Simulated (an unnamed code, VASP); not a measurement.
# BaMn2P2 in two plane-wave programs, part 2 of 3

Aim: how closely do two programs agree when they are given the same cell, functional and k mesh? The cell is taken from a series of VASP runs on this material, whose earlier steps may have relaxed, scaled or displaced it; both programs get it as it stands.

VASP 6.6.1 and the unnamed code.

So far. Step 2 (unnamed code: single point, PBEsol): The run ends at a pressure of -7.41 GPa, with forces up to 0.96 eV/Å.

**3. VASP: single point, PBEsol**

Level of this step: PBEsol, spin-polarised from an antiferromagnetic start; plane waves and PAW (Ba_sv, Mn_pv, P) (VASP).

The same cell, functional, mesh and smearing now go to VASP, with its own data sets and cutoff.

Lines of VASP's logs that name or quote its potential files are left out.

The input, INCAR:

```
SYSTEM = BaMn2P2
PREC = Accurate
ENCUT = 400
EDIFF = 1E-07
NELM = 200
ISMEAR = 0
SIGMA = 0.05
LREAL = .FALSE.
ALGO = Normal
GGA = PS
NBANDS = 31
ISPIN = 2
MAGMOM = 0 4.8 -4.8 0 0
LASPH = .TRUE.
LMAXMIX = 4
LORBIT = 11
LWAVE = .FALSE.
LCHARG = .FALSE.
KPAR = 8
```

The input, POSCAR:

```
BaMn2P2
1.0
   -2.0185000000      2.0185000000      6.5305000000
    2.0185000000     -2.0185000000      6.5305000000
    2.0185000000      2.0185000000     -6.5305000000
Ba Mn P
1 2 2
Direct
    0.0000000000      0.0000000000      0.0000000000
    0.2500000000      0.7500000000      0.5000000000
    0.7500000000      0.2500000000      0.5000000000
    0.6430000000      0.6430000000      0.0000000000
    0.3570000000      0.3570000000      0.0000000000
```

The input, KPOINTS:

```
Automatic mesh
0
Gamma
10 10 10
0 0 0
```

PAW data sets: Ba_sv, Mn_pv and P (PBE family, release 64).

Command:

```console
$ mpirun -np 8 vasp_std
```

Numbers of over 12 decimals in the logs are rounded to 6 here.

Log:

```text
[banner, memory and clock lines left out]
running    8 mpi-ranks, on    1 nodes
 distrk:  each k-point on    1 cores,    8 groups
 distr:  one band on    1 cores,    1 groups

 POSCAR found type information on POSCAR BaMnP
 POSCAR found :  3 types and       5 ions
|                                                                             |
|           W    W    AA    RRRRR   N    N  II  N    N   GGGG   !!!           |
|           W    W   A  A   R    R  NN   N  II  NN   N  G    G  !!!           |
|           W    W  A    A  R    R  N N  N  II  N N  N  G       !!!           |
|           W WW W  AAAAAA  RRRRR   N  N N  II  N  N N  G  GGG   !            |
|           WW  WW  A    A  R   R   N   NN  II  N   NN  G    G                |
|           W    W  A    A  R    R  N    N  II  N    N   GGGG   !!!           |
|                                                                             |
|     For optimal performance we recommend to set                             |
|       NCORE = 2 up to number-of-cores-per-socket                            |
|     NCORE specifies how many cores store one orbital (NPAR=cpu/NCORE).      |
|     This setting can greatly improve the performance of VASP for DFT.       |
|     The default, NCORE=1 might be grossly inefficient on modern             |
|     multi-core architectures or massively parallel machines. Do your        |
|     Unfortunately you need to use the default for GW and RPA                |
|     calculations (for HF NCORE is supported but not extensively tested      |
|     yet).                                                                   |
|                                                                             |

|                                                                             |
|               ----> ADVICE to this user running VASP <----                  |
|                                                                             |
|     You enforced a specific xc type in the INCAR file but a different       |
|     [... a line on the potential file left out ...]
|     I HOPE YOU KNOW WHAT YOU ARE DOING!                                     |
|                                                                             |

 LDA part: xc-table for (Slater+PW92), standard interpolation
 POSCAR, INCAR and KPOINTS ok, starting setup
 FFT: planning ... GRIDC
 FFT: planning ... GRID_SOFT
 FFT: planning ... GRID
 WAVECAR not read
 entering main loop
       N       E                     dE             d eps       ncg     rms          rms(c)
DAV:   1     0.388915134996E+03    0.38892E+03   -0.21111E+04 13880   0.125E+03
DAV:   2    -0.104428799696E+02   -0.39936E+03   -0.38219E+03 13688   0.366E+02
DAV:   3    -0.396383146060E+02   -0.29195E+02   -0.28257E+02 16490   0.102E+02
DAV:   4    -0.405547419744E+02   -0.91643E+00   -0.90964E+00 16903   0.165E+01
DAV:   5    -0.405822006618E+02   -0.27459E-01   -0.27444E-01 17277   0.269E+00    0.237E+01
DAV:   6    -0.443875597872E+02   -0.38054E+01   -0.88829E+01 17223   0.697E+01    0.358E+01
DAV:   7    -0.361390601201E+02    0.82485E+01   -0.52620E+01 15851   0.587E+01    0.108E+01
DAV:   8    -0.366103765757E+02   -0.47132E+00   -0.42047E+00 15202   0.108E+01    0.507E+00
DAV:   9    -0.365539391648E+02    0.56437E-01   -0.63338E-01 17260   0.581E+00    0.292E+00
DAV:  10    -0.365692111215E+02   -0.15272E-01   -0.33115E-01 18501   0.413E+00    0.155E+00
DAV:  11    -0.365680192097E+02    0.11919E-02   -0.33649E-02 14178   0.132E+00    0.842E-01
DAV:  12    -0.365680338910E+02   -0.14681E-04   -0.13731E-02 17949   0.915E-01    0.210E-01
DAV:  13    -0.365680251688E+02    0.87222E-05   -0.27867E-03 16074   0.352E-01    0.755E-02
DAV:  14    -0.365680521194E+02   -0.26951E-04   -0.17573E-04 15507   0.885E-02    0.511E-02
DAV:  15    -0.365680599806E+02   -0.78612E-05   -0.28215E-05 15042   0.417E-02    0.199E-02
DAV:  16    -0.365680616251E+02   -0.16445E-05   -0.15717E-05 18060   0.273E-02    0.506E-03
DAV:  17    -0.365680614288E+02    0.19629E-06   -0.13510E-06 13613   0.735E-03    0.332E-03
DAV:  18    -0.365680613931E+02    0.35690E-07   -0.26511E-07 13156   0.324E-03
   1 F= -.36568061E+02 E0= -.36567986E+02  d E =-.151391E-03  mag=     0.0000
```

OUTCAR, selected parts (step 3):

```text
ion  position               nearest neighbor table
   1  0.000  0.000  0.000-   4 3.41   4 3.41   4 3.41   5 3.41   4 3.41   5 3.41   5 3.41   5 3.41
                             2 3.84   3 3.84   3 3.84   2 3.84   3 3.84   2 3.84   2 3.84   3 3.84
   2  0.250  0.750  0.500-   5 2.46   4 2.46   5 2.46   4 2.46   3 2.85   3 2.85   3 2.85   3 2.85
                             1 3.84   1 3.84   1 3.84   1 3.84
   3  0.750  0.250  0.500-   5 2.46   4 2.46   5 2.46   4 2.46   2 2.85   2 2.85   2 2.85   2 2.85
                             1 3.84   1 3.84   1 3.84   1 3.84
   4  0.643  0.643  0.000-   2 2.46   3 2.46   2 2.46   3 2.46   1 3.41   1 3.41   1 3.41   1 3.41

  LATTYP: Found a body centered tetragonal cell.
 ALAT       =     4.0370000000
 C/A-ratio  =     3.2353232598

 Subroutine GETGRP returns: Found 16 space group operations
 (whereof 16 operations were pure point group operations)

The static configuration has the point symmetry D_4h.

 Found    102 irreducible k-points:

   k-points           NKPTS =    102   k-points in BZ     NKDIM =    102   number of bands    NBANDS=     31

   dimension x,y,z NGX =    48 NGY =   48 NGZ =   48
   dimension x,y,z NGXF=    96 NGYF=   96 NGZF=   96

   ENCUT  =  400.0 eV  29.40 Ry    5.42 a.u.  11.62 11.62 11.62*2*pi/ulx,y,z

   NELECT =      46.0000    total number of electrons

 k-points in reciprocal lattice and weights: Automatic mesh
   0.00000000  0.00000000  0.00000000       0.001
   0.10000000 -0.00000000  0.00000000       0.008
   0.20000000 -0.00000000  0.00000000       0.008
   0.30000000 -0.00000000  0.00000000       0.008
   0.40000000 -0.00000000  0.00000000       0.008
   0.50000000 -0.00000000  0.00000000       0.004
   0.10000000  0.10000000  0.00000000       0.008
   0.20000000  0.10000000  0.00000000       0.016
   0.30000000  0.10000000  0.00000000       0.016
[...]
-0.40000000 -0.40000000  0.40000000       0.002
   0.50000000  0.50000000  0.50000000       0.001

 average (electrostatic) potential at core
       1 -34.6326       2 -69.1161       3 -69.1161       4 -82.6687       5 -82.6687

 E-fermi :   5.4443

 spin component 1
 k-point     1 :       0.0000    0.0000    0.0000
  band No.  band energies     occupation
    ...
     19       3.0177      1.00000
     20       3.2366      1.00000
     21       5.2844      1.00000
     22       5.2844      1.00000
     23       5.4265      0.69240
     24       5.7657      0.00000
     25       5.8020      0.00000
     26       6.7861      0.00000
     27       7.4541      0.00000
     28       7.7771      0.00000
    ...

 k-point     2 :       0.1000   -0.0000    0.0000
  band No.  band energies     occupation
    ...
     19       3.1269      1.00000
     20       3.2916      1.00000
     21       4.9253      1.00000
     22       5.2306      1.00000
     23       5.3753      0.97449
     24       5.7999      0.00000
     25       6.0212      0.00000
     26       6.7768      0.00000
     27       7.3757      0.00000
     28       7.7451      0.00000
    ...

 k-point     3 :       0.2000   -0.0000    0.0000
  band No.  band energies     occupation
    ...
     19       3.3351      1.00000
     20       3.3478      1.00000
     21       4.4234      1.00000
     22       5.0761      1.00000
     23       5.1520      1.00000
     24       5.9624      0.00000
     25       6.1751      0.00000
     26       6.7838      0.00000
     27       7.3726      0.00000
     28       7.4973      0.00000
    ...

 k-point     4 :       0.3000   -0.0000    0.0000
  band No.  band energies     occupation
    ...
     19       3.3153      1.00000
     20       3.6030      1.00000
     21       4.0683      1.00000
     22       4.8516      1.00000
     23       4.8969      1.00000
     24       6.0224      0.00000
     25       6.1989      0.00000
     26       6.8014      0.00000
     27       7.2719      0.00000
     28       7.3521      0.00000
    ...

 k-point     5 :       0.4000   -0.0000    0.0000
  band No.  band energies     occupation
    ...
     19       3.2277      1.00000
     20       3.8402      1.00000
     21       3.8520      1.00000
     22       4.6124      1.00000
     23       4.7561      1.00000
     24       5.9272      0.00000
     25       6.2934      0.00000
     26       6.7036      0.00000
     27       7.1755      0.00000
     28       7.3458      0.00000
    ...

 k-point     6 :       0.5000   -0.0000    0.0000
  band No.  band energies     occupation
    ...
     19       3.1528      1.00000
     20       3.7329      1.00000
     21       3.9906      1.00000
     22       4.4761      1.00000
     23       4.7357      1.00000
     24       5.8843      0.00000
     25       6.3237      0.00000
     26       6.6383      0.00000
     27       7.0772      0.00000
     28       7.4595      0.00000
    ...

  Total       -4.9107613     -4.9107613     -4.5466191      0.0000000      0.0000000      0.0000000
  in kB      -73.9257042    -73.9257042    -68.4439748      0.0000000      0.0000000      0.0000000
  external PRESSURE =     -72.0984611 kB  Pullay stress =       0.0000000 kB

  energy-cutoff  :      400.00
  volume of cell :      106.43
      direct lattice vectors                 reciprocal lattice vectors
    -2.018500000  2.018500000  6.530500000     0.000000000  0.247708695  0.076563816
     2.018500000 -2.018500000  6.530500000     0.247708695  0.000000000  0.076563816
     2.018500000  2.018500000 -6.530500000     0.247708695  0.247708695  0.000000000

 POSITION                                       TOTAL-FORCE (eV/Angst)
 -----------------------------------------------------------------------------------
      0.00000      0.00000      0.00000         0.000000      0.000000     -0.000000
      2.01850     -0.00000      3.26525         0.000000      0.000000     -0.000000
     -0.00000      2.01850      3.26525         0.000000      0.000000      0.000000
      0.00000      0.00000      8.39822         0.000000      0.000000      0.990950
      0.00000      0.00000      4.66278        -0.000000     -0.000000     -0.990950
 -----------------------------------------------------------------------------------
    total drift:                                0.000000     -0.000000      0.000000

  FREE ENERGIE OF THE ION-ELECTRON SYSTEM (eV)
  ---------------------------------------------------
  free  energy   TOTEN  =       -36.5680613931 eV

  energy  without entropy=      -36.5679100020  energy(sigma->0) =      -36.56798570

 total charge
# of ion       s       p       d       tot
------------------------------------------
    1        2.004   5.582   0.310   7.896
    2        0.289   6.266   5.011  11.565
    3        0.289   6.266   5.011  11.565
    4        1.022   1.469   0.000   2.491
    5        1.022   1.469   0.000   2.491
--------------------------------------------------
tot          4.626  21.051  10.331  36.009

 magnetization (x)
# of ion       s       p       d       tot
------------------------------------------
    1        0.000   0.000   0.000   0.000
    2        0.038   0.051   3.279   3.368
    3       -0.038  -0.051  -3.279  -3.368
    4        0.000   0.000   0.000   0.000
    5        0.000   0.000   0.000   0.000
--------------------------------------------------
tot          0.000   0.000   0.000   0.000

[... 1 further part left out ...]
```

The magnetic state follows from one typed start and may not be the lowest. The gap is read on the k-mesh alone, so it is an upper bound where the band edges lie off the mesh. The gap is under twice the smearing width, so the edge states are partly filled and the run can't tell a small gap from a semimetal. Harder data sets than Ba_sv exist (the GW ones), and pressures, volumes and forces can shift noticeably with them. The PAW data sets were made with PBE, which is usual practice but a small mismatch for other functionals.

**4. Comparison**

Known differences besides the potentials themselves: the data sets hold 50 valence electrons in the unnamed code (default PAW (the set named soft_2) files) and 46 in VASP; the cutoff is 420 eV in the unnamed code and 400 eV in VASP; the unnamed code makes its cores anew for this functional, VASP keeps those of its PBE data sets; site moments are counted in spheres of each program's own size. Total energies have different zeros and are not compared.

Both answers:

| quantity | unnamed code | VASP | difference |
| --- | --- | --- | --- |
| pressure (GPa) | -7.41 | -7.21 | -0.20 |
| moment on Mn2 (μB) | 3.25 | 3.37 | -0.12 |
| moment on Mn3 (μB) | -3.25 | -3.37 | +0.12 |

Forces (eV/Å; atoms numbered as in POSCAR):

| atom | unnamed code x, y, z | VASP x, y, z |
| --- | --- | --- |
| Ba1 | 0.000, 0.000, 0.000 | 0.000, 0.000, 0.000 |
| Mn2 | 0.000, 0.000, 0.000 | 0.000, 0.000, 0.000 |
| Mn3 | 0.000, 0.000, 0.000 | 0.000, 0.000, 0.000 |
| P4 | 0.000, 0.000, 0.961 | 0.000, 0.000, 0.991 |
| P5 | 0.000, 0.000, -0.961 | 0.000, 0.000, -0.991 |

The forces differ by 11 meV/Å r.m.s., which is 3.1 % of the r.m.s. force of 0.36 eV/Å (both taken over all components).

**5. VASP: single point, LDA**

A single point gives forces, pressure and levels at one fixed geometry, so differences don't come from the geometry; what else differs is listed under the comparison.

Changes to INCAR since step 3:

```diff
@@ -9,3 +9,3 @@
 ALGO = Normal
-GGA = PS
+GGA = CA
 NBANDS = 31
```

POSCAR is that of step 3.

KPOINTS is that of step 3.

Potentials, in the order of the species: Ba_sv, Mn_pv and P (LDA family, release 64).

Command:

```console
$ mpirun -np 8 vasp_std
```

Log:

```text
[banner, memory and clock lines left out]
running    8 mpi-ranks, on    1 nodes
[...]
[... a notice as in an earlier step ...]

 LDA part: xc-table for (Slater(with rela. corr.)+CA(PZ))
 , standard interpolation
 POSCAR, INCAR and KPOINTS ok, starting setup
[...]
entering main loop
       N       E                     dE             d eps       ncg     rms          rms(c)
DAV:   1     0.389511416627E+03    0.38951E+03   -0.21183E+04 13864   0.125E+03
DAV:   2    -0.108796574103E+02   -0.40039E+03   -0.38316E+03 13633   0.366E+02
DAV:   3    -0.400477425897E+02   -0.29168E+02   -0.28198E+02 16334   0.102E+02
DAV:   4    -0.409920516602E+02   -0.94431E+00   -0.93779E+00 17272   0.169E+01
[...]
DAV:  16    -0.372792402431E+02    0.85976E-06   -0.92052E-06 16504   0.233E-02    0.615E-03
DAV:  17    -0.372792402425E+02    0.55297E-09   -0.14991E-06 15762   0.803E-03    0.385E-03
DAV:  18    -0.372792402641E+02   -0.21567E-07   -0.14205E-07  9901   0.206E-03
   1 F= -.37279240E+02 E0= -.37278869E+02  d E =-.743389E-03  mag=    -0.0000
```

Parts of OUTCAR (step 5):

```text
  Total       -7.7706653     -7.7706653     -7.0301549      0.0000000      0.0000000      0.0000000
  in kB     -116.9781777   -116.9781777   -105.8306697      0.0000000      0.0000000      0.0000000
  external PRESSURE =    -113.2623417 kB  Pullay stress =       0.0000000 kB

 POSITION                                       TOTAL-FORCE (eV/Angst)
 -----------------------------------------------------------------------------------
      0.00000      0.00000      0.00000         0.000000      0.000000      0.000000
      2.01850     -0.00000      3.26525         0.000000      0.000000      0.000000
     -0.00000      2.01850      3.26525         0.000000      0.000000      0.000000
      0.00000      0.00000      8.39822         0.000000      0.000000      1.475772
      0.00000      0.00000      4.66278        -0.000000     -0.000000     -1.475772
 -----------------------------------------------------------------------------------
    total drift:                                0.000000     -0.000000      0.000000

  FREE ENERGIE OF THE ION-ELECTRON SYSTEM (eV)
  ---------------------------------------------------
  free  energy   TOTEN  =       -37.2792402641 eV

  energy  without entropy=      -37.2784968755  energy(sigma->0) =      -37.27886857

 magnetization (x)
# of ion       s       p       d       tot
------------------------------------------
    1        0.000   0.000   0.000   0.000
    2        0.030   0.041   3.038   3.109
    3       -0.030  -0.041  -3.038  -3.109
    4        0.000   0.000   0.000   0.000
    5        0.000   0.000   0.000   0.000
--------------------------------------------------
tot          0.000   0.000   0.000   0.000

[... 2 parts as in an earlier step ...]

[... 1 further part left out ...]
[key lines of the parts left out:]
E-fermi :   5.3445
```

The run ends at a pressure of -11.33 GPa, with forces up to 1.5 eV/Å.

**6. The unnamed code: single point, LDA**

The same cell, functional (in two slightly different forms), mesh and smearing now go to the unnamed code, which takes its cutoff from its data sets.

The cell is taken from a series of VASP runs on this material, whose earlier steps may have relaxed, scaled or displaced it; both programs get it as it stands.

The input, input.yaml:

```yaml
crystal:
  lattice:
    - [-2.0185, 2.0185, 6.5305]
    - [2.0185, -2.0185, 6.5305]
    - [2.0185, 2.0185, -6.5305]
  atoms:
    - { symbol: Ba, position: [0.0, 0.0, 0.0] }
    - { symbol: Mn, position: [0.25, 0.75, 0.5], spin: 4.8 }
    - { symbol: Mn, position: [0.75, 0.25, 0.5], spin: -4.8 }
    - { symbol: P, position: [0.643, 0.643, 0.0] }
    - { symbol: P, position: [0.357, 0.357, 0.0] }
hamiltonian:
  xc: lda
  pseudopotentials: { kind: paw }
magnetization:
  spin_polarized: true
kpoints:
  mp_grid: { grid: [10, 10, 10] }
scf:
  occupations: { method: gaussian, width: 0.05 }
  n_extra_bands: 11
output:
  forces: true
  stress: true
  eigenvalues: true
```

Command:

```console
$ dft run input.yaml --threads 2 --pin off --max-ram 4608MiB --backend cpu --events-out ev --progress --plain --runs-dir out
```

Log:

```text
[...]
Crystal: 5 atoms, lattice volume = 106.430 Å³
Basis set: ecut = 420 eV, 2073 PW (Γ), FFT grids on a1+a3, a2+a3, a3
Bands: 36, of which v1, the nominal top of the filled ones, is band 25 counted from 1 (24 counted from 0)
Symmetry: 8 space group operations
[...]
k-points: 102 of 1000 (time reversal used)
[...]
k-point 1 ↑: bands = [... 21 lower, 8.1027, 9.5531, 9.6730, 10.0302, 10.3470, 10.6882, 11.3333, 11.8930, ... 7 higher]
  k-point 2 ↑: bands = [... 21 lower, 8.1172, 8.9957, 9.2967, 9.8432, 10.3076, 10.9059, 11.3189, 11.5333, ... 7 higher]
  k-point 101 ↓: bands = [... 21 lower, 8.4329, 8.8805, 10.0273, 10.0273, 10.2062, 10.3433, 11.3509, 11.5603, ... 7 higher]
[key lines of the parts left out:]
SCF converged after 12 iterations
Magnetization: -0.0000 μB (25.0000 up, 25.0000 down)
Free energy (F): -14917.060818 eV
Fermi energy:    10.081030 eV
P = ⅓ Tr σ = -10.8128 GPa (-108.128 kbar)
```

The job ended after 1.9 min (2 threads of Arm Neoverse N1, shared host; peak memory 0.8 GiB).

The run ends at a pressure of -10.81 GPa, with forces up to 1.3 eV/Å.

**7. Side by side**

What differs besides the data sets and the points named for the pairs above, as far as they apply: the two LDA forms differ slightly; VASP's log shows a relativistic correction to its local exchange, the unnamed code's none. Total energies have different zeros and are not compared.

The two programs side by side:

| quantity | unnamed code | VASP | difference |
| --- | --- | --- | --- |
| pressure (GPa) | -10.81 | -11.33 | +0.51 |
| moment on Mn2 (μB) | 3.10 | 3.11 | -0.01 |
| moment on Mn3 (μB) | -3.10 | -3.11 | +0.01 |

Forces (eV/Å; atoms numbered as in POSCAR):

| atom | unnamed code x, y, z | VASP x, y, z |
| --- | --- | --- |
| Ba1 | 0.000, 0.000, 0.000 | 0.000, 0.000, 0.000 |
| Mn2 | 0.000, 0.000, 0.000 | 0.000, 0.000, 0.000 |
| Mn3 | 0.000, 0.000, 0.000 | 0.000, 0.000, 0.000 |
| P4 | 0.000, 0.000, 1.328 | 0.000, 0.000, 1.476 |
| P5 | 0.000, 0.000, -1.328 | 0.000, 0.000, -1.476 |

The forces differ by 54 meV/Å r.m.s., which is 10.0 % of the r.m.s. force of 0.54 eV/Å (both taken over all components).

**8. Further runs**

Further runs change the set-up of one program: the unnamed code's method, potentials or start, or VASP's data sets, cutoff or form of LDA. The table gives the unnamed code less VASP for each quantity, since a change that brings one quantity closer may part another. Site moments also change with the sphere that a data set brings.

| run | r.m.s. force difference (meV/Å) | pressure (GPa) | moment on Mn2 (μB) | moment on Mn3 (μB) |
| --- | --- | --- | --- | --- |
| as above | 54 | 0.51 | -0.0090 | 0.0090 |
| cores kept as stored | 56 | 0.59 | -0.012 | 0.012 |
| unnamed code's larger PAW set (cutoff 780 eV) | 56 | 0.54 | -0.0090 | 0.0090 |

Wall times of the further runs, in the table's order: the unnamed code 1.9 min and the unnamed code 5.6 min, on 2 threads of Arm Neoverse N1, shared host.

(Continued in part 3 of 3.)

[Lines on the potential files, build, host, timing and source positions are cut from VASP's logs without a mark.]

[Logs are printed without paths, hosts, clocks, repeated set-up lines and the standing remarks that a program may print on its own settings, such as how far it seeks lower states.]

[Hosts, paths, dates, database ids (printed as entryN), source tags and the programs' standing remarks are cut or masked in the printed files.]
